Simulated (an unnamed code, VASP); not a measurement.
# Cross-check of H6C4O3 (liquid propylene carbonate at 300 K) between VASP and the unnamed code

One calculation is typed for both programs; each brings its own data sets. How far apart do they land? Of the first pair: The cell is taken from a series of runs on this material, whose earlier steps may have relaxed, scaled, displaced or heated it; both programs get it as it stands.

Main program and level: unnamed code; plane waves, with VASP 6.6.1 beside it; PBE with D4.

### 1. The starting structure

The cell holds 117 atoms: 36 C, 27 O and 54 H. Its edges and angles: a = 10.830 Å, b = 10.830 Å, c = 10.830 Å, α = 90.0°, β = 90.0°, γ = 90.0°. As first built, before any earlier steps moved the atoms or strained the cell (in the runner's words): 9 propylene carbonate placed at random, at 1.2 g/cm^3; overlaps pushed apart, then 10 ps at 400 K with MMFF94 bonds, angles, torsions, charges and radii (Halgren, J. Comput. Chem. 17, 490 (1996)) in harmonic and 12-6 forms. Snapshot after 20 ps at 300 K and fixed volume.

### 2. VASP: single point, PBE with D4, pair 1

With cell and atoms fixed, the geometry can't cause a difference; cores, projectors, grids and the points listed under the comparison can.

Lines of VASP's logs that name or quote its potential files are left out.

INCAR reads:

```
SYSTEM = H6C4O3
PREC = Accurate
ENCUT = 600
EDIFF = 1E-06
NELM = 120
ISMEAR = 0
SIGMA = 0.01
LREAL = Auto
ALGO = Normal
GGA = PE
IVDW = 13
NBANDS = 272
LORBIT = 11
LWAVE = .FALSE.
LCHARG = .FALSE.
ISIF = 2
LASPH = .TRUE.
GGA_COMPAT = .FALSE.
EFERMI = MIDGAP
NCORE = 4
```

POSCAR reads:

```
H6C4O3
1.0
   10.8303500000      0.0000000000      0.0000000000
    0.0000000000     10.8303500000      0.0000000000
    0.0000000000      0.0000000000     10.8303500000
C O H
36 27 54
Direct
    0.9080400000      0.5259700000      0.7176600000
    0.9588800000      0.3969000000      0.6990600000
    0.8767200000      0.3138000000      0.6264800000
    0.0260800000      0.3883900000      0.5059100000
    0.8120300000      0.9519800000      0.5431400000
    0.7642800000      0.8602300000      0.6334600000
    0.6818100000      0.9178600000      0.7241000000
    0.5782900000      0.8261100000      0.5679200000
    0.7934800000      0.5796000000      0.3270300000
    0.6957200000      0.5838700000      0.2285700000
    0.6202300000      0.7008800000      0.2167500000
    0.7053900000      0.6686700000      0.0372800000
    0.3298900000      0.8179800000      0.9633000000
    0.2030800000      0.8839800000      0.9679300000
    0.2060500000      0.0173700000      0.9990200000
    0.0658100000      0.9814800000      0.8569000000
    0.1237300000      0.7347000000      0.5182300000
    0.1593000000      0.7901000000      0.3949000000
    0.1780600000      0.6854700000      0.3016200000
    0.0127400000      0.7888500000      0.2555300000
    0.7479600000      0.1849300000      0.2516100000
    0.8177100000      0.1080800000      0.1588100000
    0.7233500000      0.0272400000      0.0960400000
    0.7677800000      0.1833800000      0.9724600000
    0.2164200000      0.1096800000      0.4933000000
    0.2898600000      0.1676400000      0.3943700000
    0.4259700000      0.1677100000      0.4227200000
    0.3883200000      0.0140200000      0.2963600000
    0.4978400000      0.2842500000      0.7930000000
    0.4570000000      0.4096000000      0.7554900000
[... 81 atom lines left out ...]
    0.1004500000      0.6236400000      0.0340400000
    0.0117800000      0.5041100000      0.9563900000
    0.1718700000      0.5249000000      0.9232000000
    0.0827000000      0.4603400000      0.1862900000
    0.1421900000      0.2526000000      0.1496800000
    0.0968300000      0.2837800000      0.9964800000
```

KPOINTS reads:

```
Automatic mesh
0
Gamma
1 1 1
0 0 0
```

The projector-augmented-wave data sets are C, O and H (PBE family, release 64).

Command:

```console
mpirun -np 16 vasp_gam
```

Numbers of over 12 decimals in the logs are rounded to 6 here.

The log of the run:

```text
[banner, memory and clock lines left out]
running   16 mpi-ranks, on    1 nodes
[...]
LDA part: xc-table for (Slater+PW92), standard interpolation
 POSCAR, INCAR and KPOINTS ok, starting setup
[...]
entering main loop
       N       E                     dE             d eps       ncg     rms          rms(c)
DAV:   1     0.315129390961E+04    0.31513E+04   -0.20911E+05   544   0.139E+03
DAV:   2    -0.403267228989E+03   -0.35546E+04   -0.33765E+04   696   0.321E+02
DAV:   3    -0.752682022785E+03   -0.34941E+03   -0.34623E+03   664   0.105E+02
DAV:   4    -0.760572646446E+03   -0.78906E+01   -0.78535E+01   688   0.170E+01
[...]
DAV:  17    -0.702999324915E+03    0.49666E-05   -0.46519E-05   688   0.189E-02    0.634E-03
DAV:  18    -0.702999322954E+03    0.19606E-05   -0.55503E-06   640   0.657E-03    0.327E-03
DAV:  19    -0.702999322148E+03    0.80650E-06   -0.94502E-07   472   0.348E-03
   1 F= -.70874494E+03 E0= -.70874494E+03  d E =0.000000E+00
```

Hardware: 16 MPI ranks of Intel Xeon Platinum 8488C (Sapphire Rapids), shared host.

OUTCAR, selected parts (step 2):

```text
  FREE ENERGIE OF THE ION-ELECTRON SYSTEM (eV)
  ---------------------------------------------------
  free  energy   TOTEN  =      -708.7449440680 eV

  energy  without entropy=     -708.7449440680  energy(sigma->0) =     -708.74494407
```

The run ends at a pressure of 2.29 GPa, with forces up to 4.0 eV/Å.

### 3. The unnamed code: single point, PBE with D4, pair 1

The unnamed code runs on its default PAW (the set named soft_2) files.

The same cell, functional and mesh now go to the unnamed code, which takes its cutoff from its data sets.

input.yaml reads:

```yaml
crystal:
  lattice:
    - [10.83035, 0.0, 0.0]
    - [0.0, 10.83035, 0.0]
    - [0.0, 0.0, 10.83035]
  atoms:
    - { symbol: C, position: [0.90804, 0.52597, 0.71766] }
    - { symbol: C, position: [0.95888, 0.3969, 0.69906] }
    - { symbol: C, position: [0.87672, 0.3138, 0.62648] }
    - { symbol: O, position: [0.90672, 0.34418, 0.50218] }
    - { symbol: C, position: [0.02608, 0.38839, 0.50591] }
    - { symbol: O, position: [0.08332, 0.40018, 0.41079] }
    - { symbol: O, position: [0.06768, 0.40366, 0.62301] }
    - { symbol: H, position: [0.8242, 0.52433, 0.76994] }
    - { symbol: H, position: [0.88559, 0.56971, 0.62965] }
    - { symbol: H, position: [0.974, 0.5878, 0.76243] }
    - { symbol: H, position: [0.97929, 0.35746, 0.79316] }
    - { symbol: H, position: [0.89079, 0.22056, 0.6463] }
    - { symbol: H, position: [0.77341, 0.3243, 0.62684] }
    - { symbol: C, position: [0.81203, 0.95198, 0.54314] }
    - { symbol: C, position: [0.76428, 0.86023, 0.63346] }
    - { symbol: C, position: [0.68181, 0.91786, 0.7241] }
    - { symbol: O, position: [0.56631, 0.91598, 0.66227] }
    - { symbol: C, position: [0.57829, 0.82611, 0.56792] }
    - { symbol: O, position: [0.49756, 0.79784, 0.49746] }
    - { symbol: O, position: [0.69223, 0.77773, 0.56995] }
    - { symbol: H, position: [0.86637, 0.02507, 0.58728] }
    - { symbol: H, position: [0.7356, 0.00223, 0.49778] }
    - { symbol: H, position: [0.85636, 0.91095, 0.46853] }
    - { symbol: H, position: [0.84213, 0.81652, 0.68751] }
    - { symbol: H, position: [0.67408, 0.86843, 0.80902] }
    - { symbol: H, position: [0.71496, 0.0117, 0.7409] }
    - { symbol: C, position: [0.79348, 0.5796, 0.32703] }
    - { symbol: C, position: [0.69572, 0.58387, 0.22857] }
    - { symbol: C, position: [0.62023, 0.70088, 0.21675] }
    - { symbol: O, position: [0.59973, 0.70977, 0.08465] }
[... 81 atom lines left out ...]
    - { symbol: H, position: [0.10045, 0.62364, 0.03404] }
    - { symbol: H, position: [0.01178, 0.50411, 0.95639] }
    - { symbol: H, position: [0.17187, 0.5249, 0.9232] }
    - { symbol: H, position: [0.0827, 0.46034, 0.18629] }
    - { symbol: H, position: [0.14219, 0.2526, 0.14968] }
    - { symbol: H, position: [0.09683, 0.28378, 0.99648] }
kpoints:
  mp_grid: { grid: [1, 1, 1] }
hamiltonian:
  xc: pbe
  dispersion: d4
scf:
  occupations: { method: fixed }
output:
  forces: true
  stress: true
  populations: true
  dos:
    method: { smearing: { sigma: 0.1 } }
    de: 0.1
    projected: { site_lists: { C: [C], H: [H], O: [O] } }
  eigenvalues: true
```

Command:

```console
dft run input.yaml --threads 4 --pin off --max-ram 8192MiB --backend cpu --events-out ev --progress --plain --runs-dir out
```

The log of the run:

```text
Engine: dft, aarch64-unknown-linux-gnu
Pseudopotentials: kind: paw
Pseudopotential: C, paw, valence charge 4, recommended cutoff 420 eV (normal), C.paw
Pseudopotential: O, paw, valence charge 6, recommended cutoff 420 eV (normal), O.paw
Pseudopotential: H, paw, valence charge 1, recommended cutoff 420 eV (normal), H.paw
Functional definition: PBE
  parameter kappa = 0.804
  parameter beta = 0.066725
  exchange = pbe_x(kappa = kappa, mu = beta*pi^2/3)
  correlation = pbe_c(beta = beta)
Crystal: 117 atoms, lattice volume = 1270.362 Å³
Basis set: ecut = 420 eV, 24837 PW (Γ), exchange–correlation on 150×150×150 points (8 copies of the dense FFT grid, shifted against one another)
Bands: 297, of which v1, the nominal top of the filled ones, is band 180 counted from 1 (179 counted from 0)
Symmetry: 1 space group operations
Space group: P1 (ITA 1), of the structure as read, at distance tolerance 1.1e-4 Å
k-points: 1
Non-local potential: C, projectors of the file, l = 0: 2, l = 1: 2, l = 2: 1
Non-local potential: O, projectors of the file, l = 0: 2, l = 1: 2, l = 2: 1
Non-local potential: H, projectors of the file, l = 0: 2, l = 1: 1
PAW form: soft (Blöchl's): semilocal exchange-correlation on the pseudo side does not see the compensation charge
PAW one-centre angular grid: C, 110 points (default); XC on 64 Gauss nodes
PAW one-centre angular grid: O, 110 points (default); XC on 64 Gauss nodes
PAW one-centre angular grid: H, 110 points (default); XC on 64 Gauss nodes
Initial density: superposition of atomic densities (neutral atoms: chi_scale 0, normalization atom), corrected by the library's trained network
Initial wavefunctions: pseudopotential atomic-orbital guess
Functional: x = pbe(κ = 0.804, μ = 0.219515), c = pbe(β = 0.066725)
SCF iter   1: F=—  HF=-25205.507533 eV  |F-HF|=—  |Δ(HF+E_count)|=         —  Δρ=5.55e-3  dr2=3.64e-1  ethr=1.77e-3  ⟨swp⟩=5.0  Hψ=1034  notcnv=0  defer=114
preconditioner: auto → Resta (q_TF=auto, 2.211 Å⁻¹)  ε∞=2.4  [insulator: Δε(μ)=5.071 eV  Ē_g=16.900 eV  n_scr=250 (ndim 8)  ℏωp=19.8 eV  f_vac=0.269  ε∞_Penn≈2.4]
SCF iter   2: F=—  HF=-25205.455875 eV  |F-HF|=—  |Δ(HF+E_count)|=   5.17e-2  Δρ=3.01e-3  dr2=7.75e-2  ethr=1.01e-4  ⟨swp⟩=2.0  Hψ=422  notcnv=0  defer=115
SCF iter   3: F=—  HF=-25205.456267 eV  |F-HF|=—  |Δ(HF+E_count)|=   3.92e-4  Δρ=1.40e-3  dr2=2.57e-2  ethr=2.15e-5  ⟨swp⟩=2.0  Hψ=354  notcnv=0  defer=115
SCF iter   4: F=—  HF=-25205.455239 eV  |F-HF|=—  |Δ(HF+E_count)|=   1.03e-3  Δρ=3.95e-4  dr2=2.42e-3  ethr=7.15e-6  ⟨swp⟩=2.0  Hψ=352  notcnv=0  defer=115
SCF iter   5: F=—  HF=-25205.455134 eV  |F-HF|=—  |Δ(HF+E_count)|=   1.04e-4  Δρ=1.76e-4  dr2=4.67e-4  ethr=6.72e-7  ⟨swp⟩=2.0  Hψ=351  notcnv=0  defer=115
SCF iter   6: F=—  HF=-25205.455093 eV  |F-HF|=—  |Δ(HF+E_count)|=   4.09e-5  Δρ=1.07e-4  dr2=1.33e-4  ethr=1.30e-7  ⟨swp⟩=2.0  Hψ=368  notcnv=0  defer=113
SCF iter   7: F=—  HF=-25205.455037 eV  |F-HF|=—  |Δ(HF+E_count)|=   5.67e-5  Δρ=2.91e-5  dr2=8.78e-6  ethr=3.70e-8  ⟨swp⟩=2.0  Hψ=367  notcnv=0  defer=108
SCF iter   8: F=—  HF=-25205.453522 eV  |F-HF|=—  |Δ(HF+E_count)|=   1.52e-3  Δρ=1.54e-5  dr2=2.54e-6  ethr=2.44e-9  ⟨swp⟩=2.0  Hψ=459  notcnv=0  defer=108
SCF iter   9: F=—  HF=-25205.453521 eV  |F-HF|=—  |Δ(HF+E_count)|=   2.95e-7  Δρ=4.47e-6  dr2=2.17e-7  ethr=7.06e-10  ⟨swp⟩=2.0  Hψ=362  notcnv=0  defer=108
SCF iter  10: F=-25205.453521 eV  HF=-25205.453521 eV  |F-HF|=1.33e-9  |Δ(HF+E_count)|=   6.27e-8  Δρ=1.74e-6  dr2=3.47e-8  ethr=2.78e-11  ⟨swp⟩=15.0  Hψ=2010  notcnv=0
SCF 1 converged in 10 iterations: F = -25205.453521 eV  dr2 = 3.47e-8
  greatest PAW one-centre occupation: 0.878 electrons in one spin orbital (limit 2), on the O atom at site 18 (counted from 0), in its partial waves of l = 0
SCF converged after 10 iterations
Free energy (F): -25205.453521 eV
Harris-Foulkes:  -25205.453521 eV  (|F-HF|=1.33e-9)
Internal energy: -25205.453521 eV  (E = F + TS)
E sigma→0 (E₀):  -25205.453521 eV
Fermi energy:    -0.954342 eV
--- Per-component energies (eV) ---
  E_band       = -3087.307629
  E_kinetic    = 8771.562535
  E_local      = -30678.355611  (includes V_loc(G=0)·N_el)
  E_nonlocal   = 2369.347771
  E_hartree    = 11495.698071
  E_xc         = -4192.130602
  E_vxc        = -5288.120237  (∫ρ·V_xc dr)
  E_paw        = -7879.374423  (= ΣΔE_a)
  E_vpaw       = -1253.126710  (= ΣTr[D̂ρ^β])
  E_aug_tail   = -0.007377  (compensation charges beyond the density's cutoff)
  E_ewald      = -5086.445223
  E_disp       = -5.748661  (pairwise vdW)
  E_smearing   = -0.000000  (= −TS)
  E_closure    = -0.000000  (closes the sum)
  Σ components = -25205.453521   (vs F -25205.453521, Δ=0.00e0)
--- Forces (eV/Å), atoms counted from 1 ---
  atom   1  C      0.48816241     0.30305718    -0.58211005
  atom   2  C     -0.71023515     0.70733707     2.35320878
  atom   3  C     -2.66580933     0.96077450    -0.56028289
[...]
atom  64  H      1.46788684     0.09556345    -0.97280821
  atom  65  H     -0.76219597     1.49169161    -0.17109308
  atom  66  C     -0.48405255     1.61779870    -0.33413724
  atom  67  C     -2.30253462     0.10561203     1.11948164
  atom  68  C      1.29383331    -2.40042723    -1.22560467
  atom  69  O     -0.42589400     1.62084137    -0.16044467
  atom  70  C      1.38454435     0.90920779    -1.07821837
  atom  71  O     -0.02577129    -0.40137728     0.64389374
  atom  72  O     -1.02771333     0.60751006    -1.09072464
  atom  73  H     -0.60340126     0.58148673     0.39741094
  atom  74  H      0.18823729     0.03479344    -0.28966966
  atom  75  H      1.24342438    -0.63129111     0.95148242
  atom  76  H      0.76266048    -1.12292068    -0.05184842
  atom  77  H      0.57754548    -1.16377182     0.10691710
  atom  78  H     -0.47859002     0.36949485     1.01596379
  atom  79  C     -2.38435825     0.70904438     0.28250218
  atom  80  C      0.00050389     0.95423796     0.64791804
  atom  81  C     -0.69701822     1.58749390     0.35480528
  atom  82  O      1.06009423    -1.57602170    -1.29634438
  atom  83  C     -2.03989533    -2.40732968    -0.57003326
  atom  84  O      1.17957819     1.77460648     1.14748888
[...]
atom 110  O     -1.44316536    -0.23899039    -0.27549546
  atom 111  O      0.89579778     0.49904071     0.37325113
  atom 112  H     -0.04963858    -0.87608748    -0.50364766
  atom 113  H      0.94963014     0.08668991     0.77752262
  atom 114  H      0.47463219    -0.19851894    -0.33033054
  atom 115  H      0.17149512    -0.18909562     0.01305137
  atom 116  H     -0.36011458    -1.25955825     1.27991543
  atom 117  H      0.05267688    -0.24040200    -0.26333345
  max |Σ_I F_I| component: 1.45e-4 eV/Å
--- Stress (GPa, compression-positive) ---
        1.174307      -0.516050      -1.145431
       -0.516049       1.678587       0.203378
       -1.145431       0.203378       3.003092
  P = ⅓ Tr σ = 1.9520 GPa (19.520 kbar)
--- Band table (eV) ---
  k-point 0: bands = [... 176 lower, -1.4478, -1.3969, -1.2762, -0.9543, 3.8182, 4.2629, 4.2771, 4.3798, ... 113 higher]
--- Löwdin populations: 117 sites ---
  site symbol       q [e]
     0      C      4.4719
     1      C      3.8878
     2      C      4.0731
     3      O      6.2828
     4      C      3.2971
     5      O      6.4102
     6      O      6.2740
     7      H      0.7825
     8      H      0.8160
     9      H      0.8004
    10      H      0.7987
    11      H      0.7878
    12      H      0.7916
    13      C      4.4844
    14      C      3.8857
    15      C      4.0729
    16      O      6.3107
    17      C      3.3023
    18      O      6.3829
    19      O      6.2569
    20      H      0.8030
    21      H      0.8283
    22      H      0.7852
    23      H      0.7978
[...]
109      O      6.4135
   110      O      6.2649
   111      H      0.8145
   112      H      0.8083
   113      H      0.8180
   114      H      0.7795
   115      H      0.7825
   116      H      0.7771
  spilling = 0.013122 (of n_electrons = 360.000000)
```

It took 15 s on 4 threads of Arm Neoverse V2, shared host; peak memory 1.4 GiB.

In the SCF lines HF is the Harris–Foulkes energy and dr2 the Hartree energy of the density residual, in eV; the loop may stop once dr2 is under the threshold and the program's other checks hold. Hψ counts applications of the Hamiltonian.

### 4. Comparison

Known differences besides the potentials themselves: fixed occupations in the unnamed code, narrow Gaussian smearing in VASP; the cutoff is 420 eV in the unnamed code and 600 eV in VASP (PREC = Accurate, projectors in real space). Total energies have different zeros and are not compared.

Compared:

| quantity | unnamed code | VASP | difference |
| --- | --- | --- | --- |
| pressure (GPa) | 1.95 | 2.29 | -0.34 |
| gap on the k mesh (eV) | 4.773 | 4.762 | +0.011 |

Forces on 10 of the 117 atoms, those with the largest forces and the largest differences (eV/Å; atoms numbered as in POSCAR):

```
atom         unnamed x, y, z            VASP x, y, z
  C6     3.452, 0.478, 1.490     3.607, 0.553, 1.567
 C16   -2.932, 1.834, -0.574   -2.851, 1.816, -0.510
 C20   -3.126, 0.100, -1.058   -2.991, 0.015, -1.008
 C28  -2.040, -2.407, -0.570  -1.993, -2.294, -0.516
 C30    -0.899, 1.592, 2.770    -0.894, 1.570, 2.921
 C31    -1.519, 2.247, 2.134    -1.538, 2.293, 2.330
 C32  -0.134, -1.029, -3.859  -0.146, -0.992, -3.752
 O38     0.531, 0.521, 0.346    0.774, 0.571, -0.063
 O41   -0.180, -0.144, 0.168  -0.556, -0.274, -0.154
 O53   -0.026, -0.401, 0.644   -0.023, -0.115, 0.301
```

The forces differ by 92 meV/Å r.m.s., which is 9.5 % of the r.m.s. force of 0.968 eV/Å (both taken over all components). A gap on the mesh is an upper bound, since the band edges may lie between its points.

### 5. The unnamed code: single point, PBE with D4, pair 2

With cell and atoms fixed, the geometry can't cause a difference; cores, projectors, grids and the points listed under the comparison can.

The cell is taken from a series of runs on this material, whose earlier steps may have relaxed, scaled, displaced or heated it; both programs get it as it stands.

input.yaml reads:

```yaml
crystal:
  lattice:
    - [10.83035, 0.0, 0.0]
    - [0.0, 10.83035, 0.0]
    - [0.0, 0.0, 10.83035]
  atoms:
    - { symbol: C, position: [0.91063, 0.51361, 0.72959] }
    - { symbol: C, position: [0.96217, 0.388, 0.69686] }
    - { symbol: C, position: [0.88002, 0.31014, 0.61204] }
    - { symbol: O, position: [0.93124, 0.3323, 0.48992] }
    - { symbol: C, position: [0.04615, 0.3797, 0.50221] }
    - { symbol: O, position: [0.11511, 0.39872, 0.41616] }
    - { symbol: O, position: [0.07387, 0.40315, 0.62121] }
    - { symbol: H, position: [0.83598, 0.50372, 0.7971] }
    - { symbol: H, position: [0.87306, 0.55992, 0.64757] }
    - { symbol: H, position: [0.98196, 0.5726, 0.77052] }
    - { symbol: H, position: [0.9898, 0.33562, 0.77872] }
    - { symbol: H, position: [0.88664, 0.21127, 0.63233] }
    - { symbol: H, position: [0.78374, 0.34049, 0.61187] }
    - { symbol: C, position: [0.80309, 0.95122, 0.51422] }
    - { symbol: C, position: [0.74756, 0.86499, 0.60913] }
    - { symbol: C, position: [0.69496, 0.92929, 0.72375] }
    - { symbol: O, position: [0.56368, 0.93812, 0.69648] }
    - { symbol: C, position: [0.53573, 0.85584, 0.60646] }
    - { symbol: O, position: [0.43133, 0.83193, 0.57435] }
    - { symbol: O, position: [0.63812, 0.80425, 0.55784] }
    - { symbol: H, position: [0.88767, 0.99198, 0.55233] }
    - { symbol: H, position: [0.73808, 0.02561, 0.49124] }
    - { symbol: H, position: [0.82729, 0.90196, 0.42921] }
    - { symbol: H, position: [0.81187, 0.79106, 0.63461] }
    - { symbol: H, position: [0.70596, 0.87417, 0.80799] }
    - { symbol: H, position: [0.7309, 0.02272, 0.7371] }
    - { symbol: C, position: [0.79042, 0.61352, 0.31706] }
    - { symbol: C, position: [0.69051, 0.57699, 0.22632] }
    - { symbol: C, position: [0.58366, 0.66982, 0.2146] }
    - { symbol: O, position: [0.60533, 0.72983, 0.09697] }
[... 81 atom lines left out ...]
    - { symbol: H, position: [0.06653, 0.58268, 0.0136] }
    - { symbol: H, position: [0.97826, 0.44467, 0.00991] }
    - { symbol: H, position: [0.11925, 0.45298, 0.92539] }
    - { symbol: H, position: [0.09646, 0.46346, 0.20864] }
    - { symbol: H, position: [0.13854, 0.25081, 0.21309] }
    - { symbol: H, position: [0.11444, 0.24461, 0.04889] }
kpoints:
  mp_grid: { grid: [1, 1, 1] }
hamiltonian:
  xc: pbe
  dispersion: d4
scf:
  occupations: { method: fixed }
output:
  forces: true
  stress: true
  populations: intrinsic
  dos:
    method: { smearing: { sigma: 0.15 } }
    de: 0.1
    projected: { site_lists: { C: [C], H: [H], O: [O] } }
  eigenvalues: true
  write_density: true
  write_potential: true
  volumetric_format: npy
  elf: true
```

The log of the run:

```text
[...]
Crystal: 117 atoms, lattice volume = 1270.362 Å³
Basis set: ecut = 420 eV, 24837 PW (Γ), exchange–correlation on 150×150×150 points (8 copies of the dense FFT grid, shifted against one another)
Bands: 297, of which v1, the nominal top of the filled ones, is band 180 counted from 1 (179 counted from 0)
Symmetry: 1 space group operations
[...]
k-points: 1
[...]
--- intrinsic populations: 117 sites ---
  site symbol       q [e]
     0      C      4.5294
     1      C      3.9501
     2      C      4.1388
     3      O      6.3448
     4      C      3.3442
     5      O      6.4985
     6      O      6.3459
     7      H      0.7943
[...]
113      H      0.8385
   114      H      0.8028
   115      H      0.8051
   116      H      0.8002
  spilling = 0.000000 (of n_electrons = 360.000000)
[key lines of the parts left out:]
SCF converged after 10 iterations
Free energy (F): -25211.485858 eV
Fermi energy:    -1.433954 eV
P = ⅓ Tr σ = -0.3524 GPa (-3.524 kbar)
```

Run time: 15 s. Hardware: 4 threads of Arm Neoverse V2, shared host; peak memory 1.4 GiB.

(Continued in part 2 of 2.)

[Lines on the potential files, build, host, timing and source positions are cut from VASP's logs without a mark.]

[Logs are printed without paths, hosts, clocks, repeated set-up lines and the standing remarks that a program may print on its own settings, such as how far it seeks lower states.]

[Hosts, paths, dates, database ids (printed as entryN), source tags and the programs' standing remarks are cut or masked in the printed files.]

[VASP runs that did not converge can be left out without a line of their own.]

[The MMFF94 radii named for the starting cell were scaled by 0.96; in molecules described by MMFF94, hydrogen bound to N, O or S took a small fixed 12-6 site in their place.]
